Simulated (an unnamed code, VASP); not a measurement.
# Cross-check of CoO between VASP and the unnamed code

Wanted: the spread between two codes on one cell, functional and k mesh. The cell comes out of the VASP series on this material, whose earlier steps may have relaxed, scaled or displaced it; both programs get it as it stands.

Program: the unnamed code. Level of theory: plane waves, with VASP 6.6.1 beside it; relaxation of cell and atoms at PBEsol and relaxation of cell and atoms at PBE. Results are calculated unless marked as measured.

## (1) Set-up

Symmetry: R-3m, No. 166, trigonal system. The conventional cell has a = 2.745 Å, b = 2.745 Å, c = 7.980 Å, α = 90.00°, β = 90.00°, γ = 120.00°. Nearest to Co lie 6 O at 2.07 Å. O has 6 Co at 2.07 Å nearest. Farther neighbours and most contacts between anions are not listed.

## (2) the unnamed code: relaxation of cell and atoms, PBEsol

The unnamed code runs on its default PAW (the set named soft_2) files.

The relaxed volume is the usual yardstick between codes: its relative difference is about their pressure difference at one cell divided by the bulk modulus.

Contents of input.yaml:

```yaml
crystal:
  lattice:
    - [0.0, 1.9406745582, 1.9406745582]
    - [1.9406745582, 0.0, 1.9406745582]
    - [4.3652752119, 4.3652752119, -0.4839260955]
  atoms:
    - { symbol: Co, position: [0.0, 0.0, 0.0], spin: 2.0 }
    - { symbol: Co, position: [0.0, 0.0, 0.5], spin: -2.0 }
    - { symbol: O, position: [0.5, 0.5, 0.25] }
    - { symbol: O, position: [0.5, 0.5, 0.75] }
hamiltonian:
  xc: pbesol
  pseudopotentials: { kind: paw }
magnetization:
  spin_polarized: true
kpoints:
  mp_grid: { grid: [14, 14, 14] }
scf:
  occupations: { method: gaussian, width: 0.05 }
relax:
  f_tol: 0.01
  max_steps: 60
  cell: { stress_tol: 0.05 }
output:
  forces: true
  stress: true
  write_density: true
  write_potential: true
  elf: true
  volumetric_format: npy
```

On the command line:

```bash
$ dft run input.yaml --threads 4 --pin off --max-ram 9216MiB --backend cpu --events-out ev --progress --plain --runs-dir out
```

Numbers of over 12 decimals in the logs are rounded to 6 here.

The log of the run:

```text
Engine: dft, aarch64-unknown-linux-gnu
Pseudopotentials: kind: paw
Pseudopotential: Co, paw, valence charge 17, recommended cutoff 420 eV (normal), Co.paw
Pseudopotential: O, paw, valence charge 6, recommended cutoff 420 eV (normal), O.paw
Functional definition: PBEsol
  exchange = pbesol_x
  correlation = pbesol_c
Crystal: 4 atoms, lattice volume = 34.704 Å³
Basis set: ecut = 420 eV, 677 PW (Γ), exchange–correlation on 40×40×90 points (8 copies of the dense FFT grid, shifted against one another)
Bands: 30, of which v1, the nominal top of the filled ones, is band 23 counted from 1 (22 counted from 0)
Symmetry: 12 space group operations
Space group: R-3m (ITA 166), of the structure as read, at distance tolerance 3.3e-5 Å
Magnetic group: BNS 166.102 (UNI 1332), of the structure as read, at distance tolerance 3.3e-5 Å
k-points: 288 of 2744
Non-local potential: Co, projectors of the file, l = 0: 3, l = 1: 2, l = 2: 3, l = 3: 1
Non-local potential: O, projectors of the file, l = 0: 2, l = 1: 2, l = 2: 1
PAW form: soft (Blöchl's): semilocal exchange-correlation on the pseudo side does not see the compensation charge
PAW frozen core: Co, regenerated for the run's functional, and the local potential with it (the file was generated under x = pbe(κ = 0.804, μ = 0.219515), c = pbe(β = 0.066725))
PAW frozen core: O, regenerated for the run's functional, and the local potential with it (the file was generated under x = pbe(κ = 0.804, μ = 0.219515), c = pbe(β = 0.066725))
PAW one-centre angular grid: Co, 590 points (default); XC on 64 Gauss nodes
PAW one-centre angular grid: O, 110 points (default); XC on 64 Gauss nodes
Initial density: superposition of atomic densities (chi_scale 0.1, normalization cell, long waves kept (reshape's long-wave potential 0.00 eV rms))
Starting moments: Σ|m| = 4 μB on 2 of 4 sites
Starting magnetic order: antiferromagnet; a translation exchanges its spin sublattices: spin-degenerate at every k-point
Initial wavefunctions: pseudopotential atomic-orbital guess
Functional: x = pbesol(κ = 0.804, μ = 0.123457), c = pbesol(β = 0.046)
the translation (0, 0, 0.5) carries every atom to within crystal.symmetry.tolerance of an atom of its element with the starting moment reversed, but both spin channels are solved: the dense FFT box has an odd point count along it
SCF iter   1: F=—  HF=-11302.498680 eV  |F-HF|=—  |Δ(HF+E_count)|=         —  Δρ=1.05e-1 (↑1.05e-1 ↓1.05e-1)  dr2=9.20e0  dr2_m=6.86e-1  M=0.000 μB ∫|m|=4.199 μB  β_m=0.30  ethr=3.10e-3  ⟨swp⟩=5.4  Hψ=61212  notcnv=0  defer=62
Mixer restart at iter 1: flushing history
preconditioner: auto → Kerker (q_TF=auto, 2.859 Å⁻¹)  [metal: Δε(μ)=0.003 eV  Ē_g=10.735 eV  σ=0.050 eV  W_gap=0.03  n_scr=16 (ndim 8)  ℏωp=34.5 eV  f_vac=0.000  D(μ)=4.52/eV (n_scr^D=68)]
spin=Collinear: Kerker preconditioning applied to the charge; magnetization (m = ρ↑ − ρ↓) channel mixes plain (no charge-response kernel on spin).
SCF iter   2: F=—  HF=-11303.972391 eV  |F-HF|=—  |Δ(HF+E_count)|=    1.47e0  Δρ=5.70e-2 (↑5.70e-2 ↓5.70e-2)  dr2=1.55e0  dr2_m=6.01e-1  M=0.000 μB ∫|m|=4.434 μB  β_m=0.41  ethr=3.10e-3  ⟨swp⟩=3.8  Hψ=38791  notcnv=0  defer=1062
SCF iter   3: F=—  HF=-11304.916146 eV  |F-HF|=—  |Δ(HF+E_count)|=   9.44e-1  Δρ=3.20e-2 (↑3.20e-2 ↓3.20e-2)  dr2=2.73e-1  dr2_m=2.41e-1  M=-0.000 μB ∫|m|=4.618 μB  β_m=0.64  ethr=3.10e-3  ⟨swp⟩=2.0  Hψ=24669  notcnv=0  defer=1078
SCF iter   4: F=—  HF=-11305.104188 eV  |F-HF|=—  |Δ(HF+E_count)|=         —  Δρ=1.45e-2 (↑1.45e-2 ↓1.45e-2)  dr2=1.14e-1  dr2_m=1.65e-2  M=-0.000 μB ∫|m|=4.897 μB  β_m=0.64  ethr=5.94e-4  ⟨swp⟩=3.1  Hψ=31719  notcnv=0  defer=1086
Mixer restart at iter 4: flushing history
SCF iter   5: F=—  HF=-11305.135916 eV  |F-HF|=—  |Δ(HF+E_count)|=   3.17e-2  Δρ=3.69e-3 (↑3.69e-3 ↓3.69e-3)  dr2=4.22e-3  dr2_m=1.73e-3  M=-0.000 μB ∫|m|=4.875 μB  β_m=0.63  ethr=2.47e-4  ⟨swp⟩=3.4  Hψ=35490  notcnv=0  defer=1102
SCF iter   6: F=—  HF=-11305.129103 eV  |F-HF|=—  |Δ(HF+E_count)|=   6.81e-3  Δρ=4.40e-3 (↑4.30e-3 ↓4.40e-3)  dr2=1.17e-2  dr2_m=1.85e-3  M=0.001 μB ∫|m|=4.904 μB  β_m=0.67  ethr=9.17e-6  ⟨swp⟩=2.0  Hψ=33285  notcnv=0  defer=1112
SCF iter   7: F=—  HF=-11305.128048 eV  |F-HF|=—  |Δ(HF+E_count)|=   1.05e-3  Δρ=1.03e-3 (↑1.03e-3 ↓9.13e-4)  dr2=3.96e-4  dr2_m=1.21e-5  M=0.002 μB ∫|m|=4.899 μB  β_m=0.83  ethr=9.17e-6  ⟨swp⟩=2.0  Hψ=33432  notcnv=0  defer=1112
SCF iter   8: F=—  HF=-11305.128466 eV  |F-HF|=—  |Δ(HF+E_count)|=   4.18e-4  Δρ=3.87e-4 (↑1.71e-4 ↓3.87e-4)  dr2=5.75e-5  dr2_m=9.38e-6  M=-0.001 μB ∫|m|=4.895 μB  β_m=0.90  ethr=8.60e-7  ⟨swp⟩=2.0  Hψ=31898  notcnv=0  defer=1112
SCF iter   9: F=—  HF=-11305.128476 eV  |F-HF|=—  |Δ(HF+E_count)|=   9.56e-6  Δρ=1.46e-4 (↑1.46e-4 ↓1.39e-4)  dr2=1.42e-5  dr2_m=3.30e-7  M=0.000 μB ∫|m|=4.895 μB  β_m=0.87  ethr=1.25e-7  ⟨swp⟩=2.3  Hψ=24853  notcnv=0  defer=1112
SCF iter  10: F=—  HF=-11305.128474 eV  |F-HF|=—  |Δ(HF+E_count)|=   1.39e-6  Δρ=1.59e-4 (↑1.59e-4 ↓1.30e-4)  dr2=2.10e-5  dr2_m=1.05e-6  M=-0.001 μB ∫|m|=4.895 μB  β_m=0.75  ethr=3.08e-8  ⟨swp⟩=2.0  Hψ=30354  notcnv=0  defer=1112
SCF iter  11: F=—  HF=-11305.128472 eV  |F-HF|=—  |Δ(HF+E_count)|=   1.98e-6  Δρ=2.92e-5 (↑2.22e-5 ↓2.92e-5)  dr2=9.39e-7  dr2_m=1.37e-8  M=-0.000 μB ∫|m|=4.895 μB  β_m=0.74  ethr=3.08e-8  ⟨swp⟩=2.0  Hψ=20898  notcnv=0  defer=1112
SCF iter  12: F=—  HF=-11305.128472 eV  |F-HF|=—  |Δ(HF+E_count)|=   1.72e-7  Δρ=3.49e-5 (↑3.21e-5 ↓3.49e-5)  dr2=5.69e-7  dr2_m=1.85e-7  M=0.000 μB ∫|m|=4.896 μB  β_m=0.87  ethr=2.04e-9  ⟨swp⟩=2.4  Hψ=25310  notcnv=0  defer=1112
SCF iter  13: F=—  HF=-11305.128472 eV  |F-HF|=—  |Δ(HF+E_count)|=   1.33e-7  Δρ=2.99e-5 (↑2.17e-5 ↓2.99e-5)  dr2=5.10e-7  dr2_m=4.10e-8  M=0.000 μB ∫|m|=4.896 μB  β_m=0.77  ethr=1.24e-9  ⟨swp⟩=1.7  Hψ=20751  notcnv=0  defer=1112
SCF iter  14: F=—  HF=-11305.128472 eV  |F-HF|=—  |Δ(HF+E_count)|=   2.55e-8  Δρ=1.20e-5 (↑4.91e-6 ↓1.20e-5)  dr2=6.89e-8  dr2_m=5.39e-9  M=0.000 μB ∫|m|=4.896 μB  β_m=0.70  ethr=1.11e-9  ⟨swp⟩=2.0  Hψ=21060  notcnv=0  defer=1112
SCF iter  15: F=-11305.128472 eV  HF=-11305.128472 eV  |F-HF|=2.16e-8  |Δ(HF+E_count)|=   4.85e-9  Δρ=8.26e-6 (↑2.65e-6 ↓8.26e-6)  dr2=2.47e-8  dr2_m=3.59e-9  M=-0.000 μB ∫|m|=4.895 μB  ethr=1.50e-10  ⟨swp⟩=5.7  Hψ=98165  notcnv=0
SCF 1 converged in 15 iterations: F = -11305.128472 eV  dr2 = 2.47e-8
  greatest PAW one-centre occupation: 1.003 electrons in one spin orbital (limit 2), on the Co atom at site 0 (counted from 0), in its partial waves of l = 1
relax step   1: F+E_penalty+E_count = -11305.12847216 eV  Δ(F+E_penalty+E_count) = +0.000e0 eV  max|allowed force component| = 3.534e-5 eV/Å  Δτ_max = 0.0000 Å  P = +1.602 GPa  Ω = 34.704 Å³  (15 SCF iters, dr2 threshold 1.00e-7 eV, accepted)
[...]
relax step   2: F+E_penalty+E_count = -11305.12888911 eV  Δ(F+E_penalty+E_count) = -4.169e-4 eV  max|allowed force component| = 9.680e-5 eV/Å  Δτ_max = 0.0000 Å  P = +0.749 GPa  Ω = 34.813 Å³  energy of the carried Pulay correction = -5.673e-4 eV  (10 SCF iters, dr2 threshold 4.00e-7 eV, accepted)
[...]
relax step   3: F+E_penalty+E_count = -11305.12865019 eV  Δ(F+E_penalty+E_count) = +2.389e-4 eV  max|allowed force component| = 1.492e-4 eV/Å  Δτ_max = 0.0000 Å  P = +0.026 GPa  Ω = 34.909 Å³  energy of the carried Pulay correction = -1.071e-3 eV  (10 SCF iters, dr2 threshold 4.00e-7 eV, accepted)
[...]
relax step   4: F+E_penalty+E_count = -11305.12976153 eV  Δ(F+E_penalty+E_count) = -1.111e-3 eV  max|allowed force component| = 7.994e-5 eV/Å  Δτ_max = 0.0000 Å  P = +0.076 GPa  Ω = 34.909 Å³  stress off target by 8.03e-2 GPa  SCF on the basis re-selected at this cell (its energy is not comparable with the rows above)  (12 SCF iters)
[...]
relax step   5: F+E_penalty+E_count = -11305.12970857 eV  Δ(F+E_penalty+E_count) = +5.296e-5 eV  max|allowed force component| = 5.090e-5 eV/Å  Δτ_max = 0.0000 Å  P = +0.010 GPa  Ω = 34.919 Å³  energy of the carried Pulay correction = -5.590e-5 eV  (7 SCF iters, dr2 threshold 1.61e-8 eV, accepted)
[...]
relax step   6: F+E_penalty+E_count = -11305.12978364 eV  Δ(F+E_penalty+E_count) = -7.507e-5 eV  max|allowed force component| = 4.177e-5 eV/Å  Δτ_max = 0.0000 Å  P = +0.011 GPa  Ω = 34.919 Å³  stress off target by 1.90e-2 GPa  SCF on the basis re-selected at this cell (its energy is not comparable with the rows above)  (8 SCF iters)
basis re-selected at this cell: Δ(F+E_penalty+E_count) = -7.507e-5 eV, ΔP = +0.001 GPa vs the last step (what re-selecting the basis moved, of the pressure what is left beyond the Pulay correction that the steps carried, after the strain that the cell walked since its last selection, with what the two solves' SCF thresholds leave and, on support functions, any second-order correction that the steps lacked; it is no m [...]
SCF converged after 8 iterations
Magnetization: 0.0000 μB (23.0000 up, 23.0000 down)
Absolute magnetization: 4.9049 μB (∫|ρ↑−ρ↓|, with the PAW one-centre terms)
Spin contamination: 2.4241 ħ² per cell (⟨S²⟩ above its minimum at these occupations)
Per-site moments (μB) at R_I (Å): [(2.267023, 0.855336), (-2.267025, 0.855340), (1.1068353792051495e-6, 0.855336), (1.1068353791976598e-6, 0.855336)]
Free energy (F): -11305.129784 eV
Harris-Foulkes:  -11305.129784 eV  (|F-HF|=1.09e-11)
Internal energy: -11305.124282 eV  (E = F + TS)
E sigma→0 (E₀):  -11305.127033 eV
Entropy (-TS):   -0.005502 eV (-1.375 meV/atom)
Fermi energy:    15.755694 eV
--- Per-component energies (eV) ---
  E_band       = -534.324761
  E_kinetic    = 1241.851298
  E_local      = -6552.267282  (includes V_loc(G=0)·N_el)
  E_nonlocal   = 1028.496980
  E_hartree    = 2694.228858
  E_xc         = -455.419809
  E_vxc        = -588.474377  (∫ρ·V_xc dr)
  E_paw        = -3275.626963  (= ΣΔE_a)
  E_vpaw       = -1052.394119  (= ΣTr[D̂ρ^β])
  E_aug_tail   = 0.004983  (compensation charges beyond the density's cutoff)
  E_ewald      = -5986.839762
  E_core_change = 0.447414  (= ΣΔE_core)
  E_smearing   = -0.005502  (= −TS)
  E_closure    = -0.000000  (closes the sum)
  Σ components = -11305.129784   (vs F -11305.129784, Δ=0.00e0)
--- Forces (eV/Å), atoms counted from 1 ---
  atom   1  Co     0.00000000     0.00000000    -0.00000000
  atom   2  Co     0.00000000     0.00000000    -0.00000000
  atom   3  O      0.00004177     0.00004177    -0.00004177
  atom   4  O     -0.00004177    -0.00004177     0.00004177
  max |Σ_I F_I| component: 1.36e-20 eV/Å
--- Stress (GPa, compression-positive) ---
        0.010601      -0.008356       0.008356
       -0.008356       0.010601       0.008356
        0.008356       0.008356       0.010601
  P = ⅓ Tr σ = 0.0106 GPa (0.106 kbar)
--- Band table (eV; the first three rows and the last of 576) ---
  k-point 0 ↑: bands = [... 19 lower, 13.6682, 13.6682, 14.7181, 15.1192, 15.1192, 17.3417, 17.3417, 17.5290, ... 3 higher]
  k-point 1 ↑: bands = [... 19 lower, 13.7823, 13.7823, 14.7242, 15.1173, 15.1173, 17.3238, 17.3238, 17.5971, ... 3 higher]
  k-point 2 ↑: bands = [... 19 lower, 14.0167, 14.0167, 14.7385, 15.1121, 15.1121, 17.2718, 17.2718, 17.7959, ... 3 higher]
  k-point 287 ↓: bands = [... 19 lower, 14.2056, 14.4941, 15.3080, 15.5766, 15.9222, 17.2364, 17.4195, 24.2070, ... 3 higher]
--- Relaxed structure (4 steps of the walk, 4 accepted, 2 SCFs on fresh bases) ---
  F+E_penalty+E_count = -11305.12978364 eV   max|allowed force component| = 4.177e-5 eV/Å   (the final SCF, on the basis selected at the relaxed cell)
  cell:  # Å, volume = 34.9193 Å³
    - [0.0, 1.942641, 1.942641]
    - [1.942641, -4.336808689942018e-19, 1.942641]
    - [4.379416, 4.379416, -0.494135]
  atoms:
    - { symbol: Co, position: [0, 0, 0] }
    - { symbol: Co, position: [2.0816681711721685e-17, 2.0816681711721685e-17, 0.500000] }
    - { symbol: O, position: [0.500001, 0.500001, 0.249999] }
    - { symbol: O, position: [0.499999, 0.499999, 0.750001] }
```

The job ended after 1.9 min (4 threads of Arm Neoverse N1, shared host; peak memory 0.74 GiB; 7.5 min of CPU time).

[end of part 1 of 3]

[Lines on the potential files, build, host, timing and source positions are cut from VASP's logs without a mark.]

[Logs are printed without paths, hosts, clocks, repeated set-up lines and the standing remarks that a program may print on its own settings, such as how far it seeks lower states.]

[Hosts, paths, dates, database ids (printed as entryN), source tags and the programs' standing remarks are cut or masked in the printed files.]
